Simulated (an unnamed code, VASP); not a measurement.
# SiOs: VASP beside the unnamed code

One calculation is typed for both programs; each brings its own data sets and cutoff. How far apart do they land? The cell comes out of the VASP series on this material, whose earlier steps may have relaxed, scaled or displaced it; both programs get it as it stands.

Program: the unnamed code. Level of theory: plane waves, with VASP 6.6.1 beside it; relaxation of cell and atoms at LDA. Results are calculated unless marked as measured.

**1. The starting structure**

It takes space group Pm-3m (No. 221, cubic). Conventional cell: a = 2.925 Å, b = 2.925 Å, c = 2.925 Å, α = 90.00°, β = 90.00°, γ = 90.00°. Nearest to Os lie 8 Si at 2.53 Å. Nearest to Si lie 8 Os at 2.53 Å. Farther neighbours are not listed.

As a file:

```cif
data_structure
_symmetry_space_group_name_H-M 'Pm-3m'
_symmetry_Int_Tables_number 221
_cell_length_a 2.9250
_cell_length_b 2.9250
_cell_length_c 2.9250
_cell_angle_alpha 90.000
_cell_angle_beta 90.000
_cell_angle_gamma 90.000
_cell_volume 25.03
loop_
_atom_site_label
_atom_site_type_symbol
_atom_site_symmetry_multiplicity
_atom_site_Wyckoff_symbol
_atom_site_fract_x
_atom_site_fract_y
_atom_site_fract_z
_atom_site_occupancy
Os1 Os 1 a 0.00000 0.00000 0.00000 1
Si1 Si 1 b 0.50000 0.50000 0.50000 1
```

**2. VASP: relaxation of cell and atoms, LDA**

The relaxed volume is the usual yardstick between codes: its relative difference is about their pressure difference at one cell divided by the bulk modulus.

Lines of VASP's logs that name or quote its potential files are left out.

Input file INCAR:

```
SYSTEM = SiOs
PREC = Accurate
ENCUT = 450
EDIFF = 1E-06
NELM = 100
ISMEAR = 0
SIGMA = 0.05
LREAL = .FALSE.
ALGO = Normal
GGA = CA
NBANDS = 12
LASPH = .TRUE.
LORBIT = 11
LWAVE = .FALSE.
LCHARG = .FALSE.
KPAR = 4
IBRION = 2
NSW = 50
ISIF = 3
EDIFFG = -0.006
```

Input file POSCAR:

```
SiOs
1.0
    2.9250222640      0.0000000000      0.0000000000
    0.0000000000      2.9250222640      0.0000000000
    0.0000000000      0.0000000000      2.9250222640
Os Si
1 1
Direct
    0.0000000000      0.0000000000      0.0000000000
    0.5000000000      0.5000000000      0.5000000000
```

Input file KPOINTS:

```
Automatic mesh
0
Gamma
12 12 12
0 0 0
```

PAW data sets: Os and Si (LDA family, release 64).

Started as:

```bash
$ mpirun -np 4 vasp_std
```

Numbers of over 12 decimals in the logs are rounded to 6 here.

Output:

```text
[banner, memory and clock lines left out]
running    4 mpi-ranks, on    1 nodes
 distrk:  each k-point on    1 cores,    4 groups
 distr:  one band on    1 cores,    1 groups

 POSCAR found type information on POSCAR OsSi
 POSCAR found :  2 types and       2 ions
 LDA part: xc-table for (Slater(with rela. corr.)+CA(PZ))
 , standard interpolation
 POSCAR, INCAR and KPOINTS ok, starting setup
 FFT: planning ... GRIDC
 FFT: planning ... GRID_SOFT
 FFT: planning ... GRID
 WAVECAR not read
 entering main loop
       N       E                     dE             d eps       ncg     rms          rms(c)
DAV:   1     0.351672484188E+02    0.35167E+02   -0.52286E+03  2176   0.802E+02
DAV:   2    -0.181896580252E+02   -0.53357E+02   -0.48122E+02  2196   0.212E+02
DAV:   3    -0.202989855490E+02   -0.21093E+01   -0.20692E+01  2500   0.344E+01
DAV:   4    -0.203163908500E+02   -0.17405E-01   -0.17395E-01  2312   0.350E+00
DAV:   5    -0.203165447773E+02   -0.15393E-03   -0.15392E-03  2480   0.317E-01    0.283E+01
DAV:   6    -0.195602428476E+02    0.75630E+00   -0.26332E+00  2748   0.122E+01    0.967E+00
DAV:   7    -0.194614549024E+02    0.98788E-01   -0.17790E-01  2232   0.304E+00    0.614E+00
DAV:   8    -0.194348073562E+02    0.26648E-01   -0.37278E-02  2308   0.133E+00    0.433E-01
DAV:   9    -0.194345317328E+02    0.27562E-03   -0.18227E-03  2136   0.256E-01    0.262E-01
DAV:  10    -0.194344872170E+02    0.44516E-04   -0.12742E-04  2384   0.100E-01    0.269E-02
DAV:  11    -0.194344826098E+02    0.46072E-05   -0.44181E-06  2236   0.175E-02    0.126E-02
DAV:  12    -0.194344824306E+02    0.17921E-06   -0.10480E-07  1280   0.229E-03
   1 F= -.19434482E+02 E0= -.19434308E+02  d E =-.194345E+02
 curvature:   0.00 expect dE= 0.000E+00 dE for cont linesearch  0.000E+00
 trial: gam= 0.00000 g(F)=  0.000E+00 g(S)=  0.257E-05 ort = 0.000E+00 (trialstep = 0.100E+01)
 search vector abs. value=  0.257E-05
 reached required accuracy - stopping structural energy minimisation
```

OUTCAR, selected parts (step 2):

```text
ion  position               nearest neighbor table
   1  0.000  0.000  0.000-   2 2.53   2 2.53   2 2.53   2 2.53   2 2.53   2 2.53   2 2.53   2 2.53

  LATTYP: Found a simple cubic cell.
 ALAT       =     2.9250222640

 Subroutine GETGRP returns: Found 48 space group operations
 (whereof 48 operations were pure point group operations)

The static configuration has the point symmetry O_h .

 Found     84 irreducible k-points:

   k-points           NKPTS =     84   k-points in BZ     NKDIM =     84   number of bands    NBANDS=     12

   dimension x,y,z NGX =    20 NGY =   20 NGZ =   20
   dimension x,y,z NGXF=    40 NGYF=   40 NGZF=   40

   ENCUT  =  450.0 eV  33.07 Ry    5.75 a.u.   5.06  5.06  5.06*2*pi/ulx,y,z

   NELECT =      12.0000    total number of electrons

 k-points in reciprocal lattice and weights: Automatic mesh
   0.00000000  0.00000000  0.00000000       0.001
   0.08333333  0.00000000  0.00000000       0.003
   0.16666667  0.00000000  0.00000000       0.003
   0.25000000  0.00000000  0.00000000       0.003
   0.33333333  0.00000000  0.00000000       0.003
   0.41666667  0.00000000  0.00000000       0.003
   0.50000000  0.00000000  0.00000000       0.002
   0.08333333  0.08333333  0.00000000       0.007
   0.16666667  0.08333333  0.00000000       0.014
[...]
0.50000000  0.50000000  0.41666667       0.003
   0.50000000  0.50000000  0.50000000       0.001

 average (electrostatic) potential at core
       1 -41.0712       2 -80.1794

 E-fermi :  11.4569

 k-point     1 :       0.0000    0.0000    0.0000
  band No.  band energies     occupation
    ...
      2       5.7602      2.00000
      3       5.7602      2.00000
      4      10.9076      2.00000
      5      10.9076      2.00000
      6      10.9076      2.00000
      7      13.7436      0.00000
      8      13.7436      0.00000
      9      13.7436      0.00000
     10      20.9914      0.00000
     11      21.5252      0.00000
    ...

 k-point     2 :       0.0833    0.0000    0.0000
  band No.  band energies     occupation
    ...
      2       5.7813      2.00000
      3       5.8209      2.00000
      4      10.4996      2.00000
      5      10.4996      2.00000
      6      10.9360      2.00000
      7      13.2443      0.00000
      8      14.2424      0.00000
      9      14.2424      0.00000
     10      21.0610      0.00000
     11      21.2504      0.00000
    ...

 k-point     3 :       0.1667    0.0000    0.0000
  band No.  band energies     occupation
    ...
      2       5.7297      2.00000
      3       5.9937      2.00000
      4       9.7224      2.00000
      5       9.7224      2.00000
      6      11.0151      2.00000
      7      12.3550      0.00000
      8      15.2993      0.00000
      9      15.2993      0.00000
     10      19.9764      0.00000
     11      21.4175      0.00000
    ...

  Total       -0.0059597     -0.0059597     -0.0059597      0.0000000      0.0000000     -0.0000000
  in kB       -0.3815481     -0.3815481     -0.3815481      0.0000000      0.0000000     -0.0000000
  external PRESSURE =      -0.3815481 kB  Pullay stress =       0.0000000 kB

  energy-cutoff  :      450.00
  volume of cell :       25.03
      direct lattice vectors                 reciprocal lattice vectors
     2.925022264  0.000000000  0.000000000     0.341877740  0.000000000  0.000000000
     0.000000000  2.925022264  0.000000000     0.000000000  0.341877740  0.000000000
     0.000000000  0.000000000  2.925022264     0.000000000  0.000000000  0.341877740

 POSITION                                       TOTAL-FORCE (eV/Angst)
 -----------------------------------------------------------------------------------
      0.00000      0.00000      0.00000         0.000000      0.000000      0.000000
      1.46251      1.46251      1.46251         0.000000      0.000000      0.000000
 -----------------------------------------------------------------------------------
    total drift:                                0.000000      0.000000     -0.000000

  FREE ENERGIE OF THE ION-ELECTRON SYSTEM (eV)
  ---------------------------------------------------
  free  energy   TOTEN  =       -19.4344824306 eV

  energy  without entropy=      -19.4341329126  energy(sigma->0) =      -19.43430767

 reached required accuracy - stopping structural energy minimisation

 total charge
# of ion       s       p       d       tot
------------------------------------------
    1        0.594   0.725   6.558   7.877
    2        0.723   0.876   0.000   1.599
--------------------------------------------------
tot          1.317   1.602   6.558   9.477

[... 3 further parts left out ...]
```

**3. The unnamed code: relaxation of cell and atoms, LDA**

The unnamed code runs on its default PAW (the set named soft_2) files.

The same cell, functional (in two slightly different forms), mesh and smearing now go to the unnamed code, which takes its cutoff from its data sets.

Input file input.yaml:

```yaml
crystal:
  lattice:
    - [2.925022264, 0.0, 0.0]
    - [0.0, 2.925022264, 0.0]
    - [0.0, 0.0, 2.925022264]
  atoms:
    - { symbol: Os, position: [0.0, 0.0, 0.0] }
    - { symbol: Si, position: [0.5, 0.5, 0.5] }
hamiltonian:
  xc: lda
  pseudopotentials: { kind: paw }
kpoints:
  mp_grid: { grid: [12, 12, 12] }
scf:
  occupations: { method: gaussian, width: 0.05 }
relax:
  f_tol: 0.01
  max_steps: 60
  cell: { stress_tol: 0.05 }
output:
  forces: true
  stress: true
```

Started as:

```bash
$ dft run input.yaml --threads 4 --pin off --max-ram 9216MiB --backend cpu --events-out ev --progress --plain --runs-dir out
```

Output:

```text
Engine: dft, aarch64-unknown-linux-gnu
Pseudopotentials: kind: paw
Pseudopotential: Os, paw, valence charge 16, recommended cutoff 420 eV (normal), Os.paw
Pseudopotential: Si, paw, valence charge 4, recommended cutoff 420 eV (normal), Si.paw
Functional definition: SPW92
  exchange = slater_x
  correlation = pw_c
Crystal: 2 atoms, lattice volume = 25.026 Å³
Basis set: ecut = 420 eV, 461 PW (Γ)
Bands: 14, of which v1, the nominal top of the filled ones, is band 10 counted from 1 (9 counted from 0)
Symmetry: 48 space group operations
Space group: Pm-3m (ITA 221), of the structure as read, at distance tolerance 2.9e-5 Å
k-points: 84 of 1728
Non-local potential: Os, projectors of the file, l = 0: 3, l = 1: 2, l = 2: 2, l = 3: 1
Non-local potential: Si, projectors of the file, l = 0: 2, l = 1: 2, l = 2: 2
PAW form: soft (Blöchl's): semilocal exchange-correlation on the pseudo side does not see the compensation charge
PAW frozen core: Os, regenerated for the run's functional, and the local potential with it (the file was generated under x = pbe(κ = 0.804, μ = 0.219515), c = pbe(β = 0.066725))
PAW frozen core: Si, regenerated for the run's functional, and the local potential with it (the file was generated under x = pbe(κ = 0.804, μ = 0.219515), c = pbe(β = 0.066725))
PAW one-centre angular grid: Os, 590 points (default); XC on 64 Gauss nodes
PAW one-centre angular grid: Si, 110 points (default); XC on 64 Gauss nodes
Initial density: superposition of atomic densities (neutral atoms: chi_scale 0, normalization atom), corrected by the library's trained network
Initial wavefunctions: pseudopotential atomic-orbital guess
Functional: x = slater, c = lda
SCF iter   1: F=—  HF=-11727.938765 eV  |F-HF|=—  |Δ(HF+E_count)|=         —  Δρ=8.57e-3  dr2=2.46e-2  ethr=1.77e-3  ⟨swp⟩=5.1  Hψ=6257  notcnv=0
preconditioner: auto → none  [metal: Δε(μ)=0.044 eV  Ē_g=9.491 eV  σ=0.050 eV  W_gap=0.46  n_scr=6 (ndim 8)  ℏωp=25.7 eV  f_vac=0.000  D(μ)=0.54/eV (n_scr^D=0)  sad-step TF]
SCF iter   2: F=—  HF=-11727.935644 eV  |F-HF|=—  |Δ(HF+E_count)|=   3.12e-3  Δρ=5.84e-3  dr2=1.30e-2  ethr=1.23e-4  ⟨swp⟩=1.0  Hψ=1848  notcnv=0
SCF iter   3: F=—  HF=-11727.932130 eV  |F-HF|=—  |Δ(HF+E_count)|=   3.51e-3  Δρ=6.65e-4  dr2=2.45e-5  ethr=6.51e-5  ⟨swp⟩=2.1  Hψ=1944  notcnv=0
SCF iter   4: F=—  HF=-11727.932118 eV  |F-HF|=—  |Δ(HF+E_count)|=   1.14e-5  Δρ=9.68e-5  dr2=3.05e-6  ethr=1.22e-7  ⟨swp⟩=2.5  Hψ=1909  notcnv=0
iter 5 did not close the SCF: its close was put off for the readings that it lacked (scf_convergence_deferred on its scf_iter line)
SCF iter   5: F=-11727.932118 eV  HF=-11727.932118 eV  |F-HF|=4.18e-9  |Δ(HF+E_count)|=   7.79e-7  Δρ=1.01e-5  dr2=1.26e-8  ethr=1.53e-8  ⟨swp⟩=2.5  Hψ=1730  notcnv=0
SCF iter   6: F=-11727.932118 eV  HF=-11727.932118 eV  |F-HF|=6.00e-11  |Δ(HF+E_count)|=   1.68e-9  Δρ=1.86e-6  dr2=3.07e-10  ethr=6.28e-11  ⟨swp⟩=1.5  Hψ=3765  notcnv=0
SCF 1 converged in 6 iterations: F = -11727.932118 eV  dr2 = 3.07e-10
  greatest PAW one-centre occupation: 1.000 electrons in one spin orbital (limit 2), on the Os atom at site 0 (counted from 0), in its partial waves of l = 0
relax step   1: F+E_penalty+E_count = -11727.93211750 eV  Δ(F+E_penalty+E_count) = +0.000e0 eV  max|allowed force component| = 5.588e-31 eV/Å  Δτ_max = 0.0000 Å  P = -1.707 GPa  Ω = 25.026 Å³  (6 SCF iters, dr2 threshold 1.00e-7 eV, accepted)
[...]
relax step   2: F+E_penalty+E_count = -11727.93279620 eV  Δ(F+E_penalty+E_count) = -6.787e-4 eV  max|allowed force component| = 4.109e-32 eV/Å  Δτ_max = 0.0000 Å  P = +0.694 GPa  Ω = 24.837 Å³  energy of the carried Pulay correction = +7.050e-5 eV  (6 SCF iters, dr2 threshold 2.00e-7 eV, accepted)
[...]
relax step   3: F+E_penalty+E_count = -11727.93289223 eV  Δ(F+E_penalty+E_count) = -9.603e-5 eV  max|allowed force component| = 3.616e-31 eV/Å  Δτ_max = 0.0000 Å  P = -0.006 GPa  Ω = 24.891 Å³  energy of the carried Pulay correction = +5.019e-5 eV  (6 SCF iters, dr2 threshold 2.00e-7 eV, accepted)
[...]
relax step   4: F+E_penalty+E_count = -11727.93284355 eV  Δ(F+E_penalty+E_count) = +4.868e-5 eV  max|allowed force component| = 4.355e-31 eV/Å  Δτ_max = 0.0000 Å  P = -0.007 GPa  Ω = 24.891 Å³  stress off target by 6.89e-3 GPa  SCF on the basis re-selected at this cell (its energy is not comparable with the rows above)  (7 SCF iters)
basis re-selected at this cell: Δ(F+E_penalty+E_count) = +4.868e-5 eV, ΔP = -0.000 GPa vs the last step (what re-selecting the basis moved, of the pressure what is left beyond the Pulay correction that the steps carried, after the strain that the cell walked since its last selection, with what the two solves' SCF thresholds leave and, on support functions, any second-order correction that the steps lacked; it is no m [...]
SCF converged after 7 iterations
Free energy (F): -11727.932844 eV
Harris-Foulkes:  -11727.932844 eV  (|F-HF|=3.64e-12)
Internal energy: -11727.932458 eV  (E = F + TS)
E sigma→0 (E₀):  -11727.932651 eV
Entropy (-TS):   -0.000385 eV (-0.193 meV/atom)
Fermi energy:    20.901314 eV
--- Per-component energies (eV) ---
  E_band       = -88.305122
  E_kinetic    = 614.262343
  E_local      = -1139.998762  (includes V_loc(G=0)·N_el)
  E_nonlocal   = 30.438385
  E_hartree    = 481.671477
  E_xc         = -324.159495
  E_vxc        = -336.640301  (∫ρ·V_xc dr)
  E_paw        = -9234.432574  (= ΣΔE_a)
  E_vpaw       = -219.709657  (= ΣTr[D̂ρ^β])
  E_aug_tail   = -0.000084  (compensation charges beyond the density's cutoff)
  E_ewald      = -2156.160812
  E_core_change = 0.447065  (= ΣΔE_core)
  E_smearing   = -0.000385  (= −TS)
  E_closure    = -0.000000  (closes the sum)
  Σ components = -11727.932844   (vs F -11727.932844, Δ=0.00e0)
--- Forces (eV/Å), atoms counted from 1 ---
  atom   1  Os    -0.00000000    -0.00000000     0.00000000
  atom   2  Si     0.00000000    -0.00000000    -0.00000000
  max |Σ_I F_I| component: 3.45e-31 eV/Å
--- Stress (GPa, compression-positive) ---
       -0.006889      -0.000000       0.000000
       -0.000000      -0.006889      -0.000000
        0.000000      -0.000000      -0.006889
  P = ⅓ Tr σ = -0.0069 GPa (-0.069 kbar)
--- Relaxed structure (3 steps of the walk, 3 accepted, 1 SCFs on fresh bases) ---
  F+E_penalty+E_count = -11727.93284355 eV   max|allowed force component| = 4.355e-31 eV/Å   (the final SCF, on the basis selected at the relaxed cell)
  cell:  # Å, volume = 24.8910 Å³
    - [2.919760, 0, 0]
    - [0, 2.919760, 0.0]
    - [0, 0.0, 2.919760]
  atoms:
    - { symbol: Os, position: [0, 0, 0] }
    - { symbol: Si, position: [0.500000, 0.500000, 0.500000] }
```

The job ended after 1.4 s (4 threads of Arm Neoverse V2, shared host; peak memory 0.32 GiB).

**4. Differences**

Known differences besides the PAW data sets themselves: the two LDA forms differ slightly; both relaxations stop at a tolerance, which leaves soft axes loose, and VASP keeps its plane-wave basis; the data sets hold 20 valence electrons in the unnamed code (default PAW (the set named soft_2) files) and 12 in VASP; the cutoff is 420 eV in the unnamed code and 450 eV in VASP; the unnamed code makes its cores anew for this functional, VASP keeps those of its LDA data sets; the unnamed code adds a Pulay correction to the stress that steers its cell, VASP none. Total energies have different zeros and are not compared.

Both answers:

| quantity | unnamed code | VASP | difference |
| --- | --- | --- | --- |
| volume (Å³) | 24.89 | 25.03 | -0.54 % |
| edge a after relaxation, in the typed setting (Å) | 2.920 | 2.925 | -0.18 % |

The walks stopped with -0.01 GPa left in the unnamed code and -0.04 GPa in VASP; each walk ends within a tolerance, so the volume difference is uncertain by about these residues over the bulk modulus, most in soft cells.

**5. Outcome**

- difference in volume (relaxation of cell and atoms, LDA): -0.54 %

In words: The difference in volume is -0.54 % (relaxation of cell and atoms, LDA), within the 1.2 % picked in this series as the mark of a large difference, as far as the stopping tolerances let one tell. How closely two codes agree says nothing of how well the functional describes the real material.

[Lines on the potential files, build, host, timing and source positions are cut from VASP's logs without a mark.]

[Logs are printed without paths, hosts, clocks, repeated set-up lines and the standing remarks that a program may print on its own settings, such as how far it seeks lower states.]

[Hosts, paths, dates, database ids (printed as entryN), source tags and the programs' standing remarks are cut or masked in the printed files.]
